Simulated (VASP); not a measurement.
# Na4B in VASP: single point with PBEsol

Aim: the single point of Na4B with PBEsol.

Program: VASP 6.6.1. These are calculated values, not measurements. Logs are shortened: lines on timing, memory, paths and dates and some standing lists are left out, and cuts for length are marked.

## Step 1: The cell of the first run

The cell holds a slab with vacuum, 5 atoms: a = 3.720 Å, b = 3.720 Å, c = 28.093 Å, α = 90.00°, β = 90.00°, γ = 120.00°.

## Step 2: Single point, PBEsol

INCAR reads:

```
PREC = Accurate
ENCUT = 520
EDIFF = 1E-6
ISMEAR = 0
SIGMA = 0.1
LREAL = F
LASPH = T
NELM = 80
ALGO = Normal
ISIF = 2
LWAVE = F
LCHARG = T
LDIPOL = T
IDIPOL = 3
DIPOL = 0.5 0.5 0.514
GGA = PS
LELF = T
LVHAR = T
LVACPOTAV = T
NBANDS = 24
```

KPOINTS reads:

```
Automatic mesh
0
Gamma
  9 9 1
```

POSCAR reads:

```
Na4B
1.0
    3.7196409407      0.0000000000      0.0000000000
   -1.8598204703      3.2213035476      0.0000000000
    0.0000000000      0.0000000000     28.0925764669
Na B
4 1
Direct
    0.6666666667      0.3333333333      0.3025710373
    0.3333333333      0.6666666667      0.4104592840
    0.6666666667      0.3333333333      0.5183475307
    0.3333333333      0.6666666667      0.6262357775
    0.3333333333      0.9166666667      0.7105639784
```

Potentials or basis: VASP PAW PBE potentials, release 64 (Na_pv, B).

On the command line:

```sh
> cat potpaw_PBE.64/Na_pv/POTCAR potpaw_PBE.64/B/POTCAR > POTCAR
> mpirun -np 1 vasp_std > vasp.out
```

OUTCAR:

```text
PREC = Accurate
   ENCUT = 520
   EDIFF = 1E-6
   ISMEAR = 0
   LREAL = F
   LASPH = T
   NELM = 80
   ISIF = 2
   GGA = PS

 ion  position               nearest neighbor table
   1  0.667  0.333  0.303-
   2  0.333  0.667  0.410-
   3  0.667  0.333  0.518-
   4  0.333  0.667  0.626-
   5  0.333  0.917  0.711-

  LATTYP: Found a hexagonal cell.
 ALAT       =     3.7196409407
 C/A-ratio  =     7.5524968444

  Lattice vectors:

 A1 = (   3.7196409407,   0.0000000000,   0.0000000000)
 A2 = (  -1.8598204703,   3.2213035476,   0.0000000000)
 A3 = (   0.0000000000,   0.0000000000,  28.0925764669)

Analysis of symmetry for initial positions (statically):
=====================================================================
 Subroutine PRICEL returns:
 Original cell was already a primitive cell.

 Routine SETGRP: Setting up the symmetry group for a
 hexagonal supercell.

 Subroutine GETGRP returns: Found  1 space group operations
 (whereof  1 operations were pure point group operations)
 out of a pool of 24 trial point group operations.

The static configuration has the point symmetry C_1 .

Analysis of symmetry for dynamics (positions and initial velocities):
=====================================================================
 Subroutine PRICEL returns:
 Original cell was already a primitive cell.

 Routine SETGRP: Setting up the symmetry group for a
 hexagonal supercell.

 Subroutine GETGRP returns: Found  1 space group operations
 (whereof  1 operations were pure point group operations)
 out of a pool of 24 trial point group operations.

The dynamic configuration has the point symmetry C_1 .

 Subroutine INISYM returns: Found  1 space group operations
 (whereof  1 operations are pure point group operations),
 and found     1 'primitive' translations

----------------------------------------------------------------------------------------

                                     Primitive cell

  volume of cell :     336.6079

  direct lattice vectors                    reciprocal lattice vectors
     3.719640941  0.000000000  0.000000000     0.268843153  0.155216667  0.000000000
    -1.859820470  3.221303548  0.000000000     0.000000000  0.310433334  0.000000000
     0.000000000  0.000000000 28.092576467     0.000000000  0.000000000  0.035596593

  length of vectors
     3.719640941  3.719640941 28.092576467     0.310433334  0.310433334  0.035596593

  position of ions in fractional coordinates (direct lattice)
     0.666666667  0.333333333  0.302571037
     0.333333333  0.666666667  0.410459284
     0.666666667  0.333333333  0.518347531
     0.333333333  0.666666667  0.626235777
     0.333333333  0.916666667  0.710563978

  ion indices of the primitive-cell ions
   primitive index   ion index
                 1           1
                 2           2
                 3           3
                 4           4
                 5           5

----------------------------------------------------------------------------------------

 KPOINTS: Automatic mesh

Automatic generation of k-mesh.
 Grid dimensions read from file:
 generate k-points for:    9    9    1

 Generating k-lattice:

  Cartesian coordinates                     Fractional coordinates (reciprocal lattice)
     0.029871461  0.017246296  0.000000000     0.111111111  0.000000000  0.000000000
     0.000000000  0.034492593  0.000000000     0.000000000  0.111111111  0.000000000
     0.000000000  0.000000000  0.035596593     0.000000000  0.000000000  1.000000000

  Length of vectors
     0.034492593  0.034492593  0.035596593

  Shift w.r.t. Gamma in fractional coordinates (k-lattice)
     0.000000000  0.000000000  0.000000000

 Subroutine IBZKPT returns following result:
 ===========================================

 Found     41 irreducible k-points:

 Following reciprocal coordinates:
            Coordinates               Weight
  0.000000  0.000000  0.000000      1.000000
  0.111111  0.000000  0.000000      2.000000
  0.000000  0.111111  0.000000      2.000000
 -0.111111  0.111111  0.000000      2.000000
  0.222222  0.000000  0.000000      2.000000
  0.000000  0.222222  0.000000      2.000000
[... 16 lines left out ...]
  0.333333  0.111111  0.000000      2.000000
 -0.111111  0.444444  0.000000      2.000000
 [... further k-points ...]
   k-points           NKPTS =     41   k-points in BZ     NKDIM =     41   number of bands    NBANDS=     24
   number of dos      NEDOS =    301   number of ions     NIONS =      5
   total plane-waves  NPLWV = 164640
   dimension x,y,z NGX =    28 NGY =   28 NGZ =  210
   dimension x,y,z NGXF=    56 NGYF=   56 NGZF=  420
   ions per type =               4   1
   NGX,Y,Z   is equivalent  to a cutoff of  12.51, 12.51, 12.43 a.u.
   NGXF,Y,Z  is equivalent  to a cutoff of  25.03, 25.03, 24.85 a.u.
 SYSTEM =  unknown system
   PREC   = accura    normal or accurate (medium, high low for compatibility)
   ISTART =      0    job   : 0-new  1-cont  2-samecut
   ICHARG =      2    charge: 1-file 2-atom 10-const
   ISPIN  =      1    spin polarized calculation?
   LNONCOLLINEAR =      F non collinear calculations
   LSORBIT =      F    spin-orbit coupling
   LASPH  =      T    aspherical Exc in radial PAW
   ENCUT  =  520.0 eV  38.22 Ry    6.18 a.u.   6.92  6.92 52.23*2*pi/ulx,y,z
   NELM   =     80;   NELMIN=  2; NELMDL= -5     # of ELM steps
   EDIFF  = 0.1E-05   stopping-criterion for ELM
   LREAL  =      F    real-space projection
   EDIFFG = 0.1E-04   stopping-criterion for IOM
   NSW    =      0    number of steps for IOM
   IBRION =     -1    ionic relax: 0-MD 1-quasi-New 2-CG
   NFREE  =      0    steps in history (QN), initial steepest desc. (CG)
   ISIF   =      2    stress and relaxation
   ISYM   =      2    0-nonsym 1-usesym 2-fastsym
   POTIM  = 0.5000    time-step for ionic-motion
   TEBEG  =    0.0;   TEEND  =   0.0 temperature during run
   PSTRESS=    0.0 pullay stress
   NELECT =      31.0000    total number of electrons
   NUPDOWN=      -1.0000    fix difference up-down
   EMIN   =  10.00;   EMAX   =-10.00  energy-range for DOS
   EFERMI =   0.00;   METHOD = LEGACY
   ISMEAR =     0;   SIGMA  =   0.10  broadening in eV -4-tet -1-fermi 0-gaus
   EFERMI_NEDOS =   21; number of points for ismear=-14 and -15
   IALGO  =     38    algorithm
   IMIX   =      4    mixing-type and parameters
     AMIX     =   0.40;   BMIX     =  1.00
     AMIX_MAG =   1.60;   BMIX_MAG =  1.00
  volume/ion in A,a.u.               =      67.32       454.31
  Fermi-wavevector in a.u.,A,eV,Ry     =   0.739300  1.397074  7.436459  0.546564
  Thomas-Fermi vector in A             =   1.833430
   LORBIT       =      0    0 simple, 1 ext, 2 COOP (PROOUT), +10 PAW based schemes
   GGA     = PS    functional components
   LHFCALC =     F    Hartree Fock is set to
   AEXX    =    0.0000 exact exchange contribution
   IVDW    =     0    specifies the selected vdW correction
   LEPSILON=     F    determine dielectric tensor
   LRPA    =     F    only Hartree local field effects (RPA)
 non-spin polarized calculation
 Gauss-broadening in eV      SIGMA  =   0.10
  energy-cutoff  :      520.00
  volume of cell :      336.61
 maximum number of plane-waves:      9103
   NGX = 13   NGY = 13   NGZ =105

 number of electron      30.9999982 magnetization

 dipolmoment           0.000000      0.000000      0.129250 electrons x Angstroem

 Free energy of the ion-electron system (eV)
  ---------------------------------------------------
  ext. energy  EPLUGINS =         0.00000000
  ---------------------------------------------------
  free energy    TOTEN  =        -7.10834918 eV

  energy without entropy =       -7.09138162  energy(sigma->0) =       -7.09986540

 E-fermi :  -1.8718     XC(G=0):  -3.8514

 val. band max:       -1.9293464188   @ k =   0.1111   0.1111   0.0000
 cond. band min:      -1.8484895977   @ k =  -0.2222   0.4444   0.0000
 fundamental gap:      0.0808568211
 Fermi energy:        -1.8718025067

 k-point     1 :       0.0000    0.0000    0.0000
  band No.  band energies     occupation
      1     -26.8265      2.00000
      2     -26.7936      2.00000
      3     -26.7936      2.00000
      4     -26.6753      2.00000
      5     -26.6588      2.00000
      6     -26.6588      2.00000
[... 16 lines left out ...]
     23       1.9341      0.00000
     24       2.9446      0.00000

 k-point     2 :       0.1111    0.0000    0.0000
  band No.  band energies     occupation
      1     -26.8260      2.00000
      2     -26.7970      2.00000
      3     -26.7944      2.00000
      4     -26.6746      2.00000
      5     -26.6623      2.00000
      6     -26.6596      2.00000
[... 16 lines left out ...]
     23       2.1108      0.00000
     24       3.0975      0.00000

 k-point     3 :       0.0000    0.1111    0.0000
  band No.  band energies     occupation
      1     -26.8260      2.00000
      2     -26.7970      2.00000
      3     -26.7944      2.00000
      4     -26.6746      2.00000
      5     -26.6623      2.00000
      6     -26.6596      2.00000
[... 16 lines left out ...]
     23       2.1093      0.00000
     24       3.0988      0.00000

 k-point     4 :      -0.1111    0.1111    0.0000
  band No.  band energies     occupation
      1     -26.8260      2.00000
      2     -26.7970      2.00000
      3     -26.7944      2.00000
      4     -26.6746      2.00000
      5     -26.6623      2.00000
      6     -26.6596      2.00000
[... 16 lines left out ...]
     23       2.1093      0.00000
     24       3.0990      0.00000

 k-point     5 :       0.2222    0.0000    0.0000
  band No.  band energies     occupation
      1     -26.8247      2.00000
      2     -26.8055      2.00000
      3     -26.7965      2.00000
      4     -26.6734      2.00000
      5     -26.6706      2.00000
      6     -26.6617      2.00000
[... 16 lines left out ...]
     23       2.5871      0.00000
     24       3.4953      0.00000

 k-point     6 :       0.0000    0.2222    0.0000
  band No.  band energies     occupation
      1     -26.8247      2.00000
      2     -26.8055      2.00000
      3     -26.7965      2.00000
      4     -26.6734      2.00000
      5     -26.6706      2.00000
      6     -26.6617      2.00000
[... 16 lines left out ...]
     23       2.5894      0.00000
     24       3.4994      0.00000
[... 379 lines left out ...]
 k-point    21 :       0.1111    0.2222    0.0000
  band No.  band energies     occupation
      1     -26.8238      2.00000
      2     -26.8110      2.00000
      3     -26.7990      2.00000
      4     -26.6769      2.00000
      5     -26.6714      2.00000
      6     -26.6644      2.00000
[... 16 lines left out ...]
     23       2.6129      0.00000
     24       2.9722      0.00000

 k-point    22 :       0.3333   -0.1111    0.0000
  band No.  band energies     occupation
      1     -26.8238      2.00000
      2     -26.8110      2.00000
      3     -26.7990      2.00000
      4     -26.6769      2.00000
      5     -26.6714      2.00000
      6     -26.6644      2.00000
[... 16 lines left out ...]
     23       2.6225      0.00000
     24       2.9566      0.00000

 k-point    23 :       0.3333    0.1111    0.0000
  band No.  band energies     occupation
      1     -26.8227      2.00000
      2     -26.8183      2.00000
      3     -26.8016      2.00000
      4     -26.6840      2.00000
      5     -26.6709      2.00000
      6     -26.6670      2.00000
[... 16 lines left out ...]
     23       1.9908      0.00000
     24       2.2854      0.00000

 k-point    24 :      -0.1111    0.4444    0.0000
  band No.  band energies     occupation
      1     -26.8227      2.00000
      2     -26.8182      2.00000
      3     -26.8016      2.00000
      4     -26.6840      2.00000
      5     -26.6709      2.00000
      6     -26.6670      2.00000
[... 16 lines left out ...]
     23       2.0369      0.00000
     24       2.2599      0.00000

 [... further k-points ...]
[... 5 lines left out ...]
  --------------------------------------------------------------------------------------
  -------------------------------------------------------------------------------------
  Total       -1.9965313     -1.8808433      0.1291862     -0.0996326      0.5509872     -0.3187051
  in kB       -9.5030380     -8.9523893      0.6148973     -0.4742285      2.6225745     -1.5169645
  external PRESSURE =      -5.9468433 kB  Pullay stress =       0.0000000 kB

 VOLUME and BASIS-vectors are now :
 -----------------------------------------------------------------------------
  energy-cutoff  :      520.00
  volume of cell :      336.61
      direct lattice vectors                 reciprocal lattice vectors
     3.719640941  0.000000000  0.000000000     0.268843153  0.155216667  0.000000000
    -1.859820470  3.221303548  0.000000000     0.000000000  0.310433334  0.000000000
     0.000000000  0.000000000 28.092576467     0.000000000  0.000000000  0.035596593

 POSITION                                       TOTAL-FORCE (eV/Angst)
 -----------------------------------------------------------------------------------
      1.85982      1.07377      8.50000        -0.000006     -0.000007      0.008738
     -0.00000      2.14754     11.53086         0.000000      0.000019     -0.022407
      1.85982      1.07377     14.56172        -0.000116      0.000341     -0.006853
     -0.00000      2.14754     17.59258         0.134786     -0.233347     -0.000754
     -0.46496      2.95286     19.96157        -0.134664      0.232994      0.021276
 -----------------------------------------------------------------------------------
    total drift:                               -0.000017     -0.000011      0.000027

  FREE ENERGIE OF THE ION-ELECTRON SYSTEM (eV)
  ---------------------------------------------------
  free  energy   TOTEN  =        -7.1083491770 eV

  energy  without entropy=       -7.0913816153  energy(sigma->0) =       -7.09986540

 vacuum level on the upper side and lower side of the slab         3.024         1.073
```

Run time: 10 min. Hardware: 1 thread of Intel Xeon 6975P-C, shared host; peak memory 0.57 GiB.

What came out:

```
Free energy            : -7.1083 eV
Largest force          : 0.270 eV/Å
Band gap on the k mesh : zero (an odd number of electrons rules out a gap without spin polarisation)
```

Forces on the atoms (eV/Å):
```
Na   0.000  0.000  0.009
Na   0.000  0.000 -0.022
Na   0.000  0.000 -0.007
Na   0.135 -0.233 -0.001
B   -0.135  0.233  0.021
```

Levels at points of the mesh, in eV from the Fermi level:
| k point | band 12 | band 13 | band 14 | band 15 | band 16 | band 17 | band 18 | band 19 | band 20 | band 21 |
| --- | --- | --- | --- | --- | --- | --- | --- | --- | --- | --- |
| (0.00, 0.00, 0.00) | -24.39 | -6.03 | -3.09 | -2.44 | -1.48 | -0.49 | 0.43 | 1.92 | 2.56 | 2.60 |

Caveat: the PAW data sets were made with another functional, which shifts forces and pressure a little.
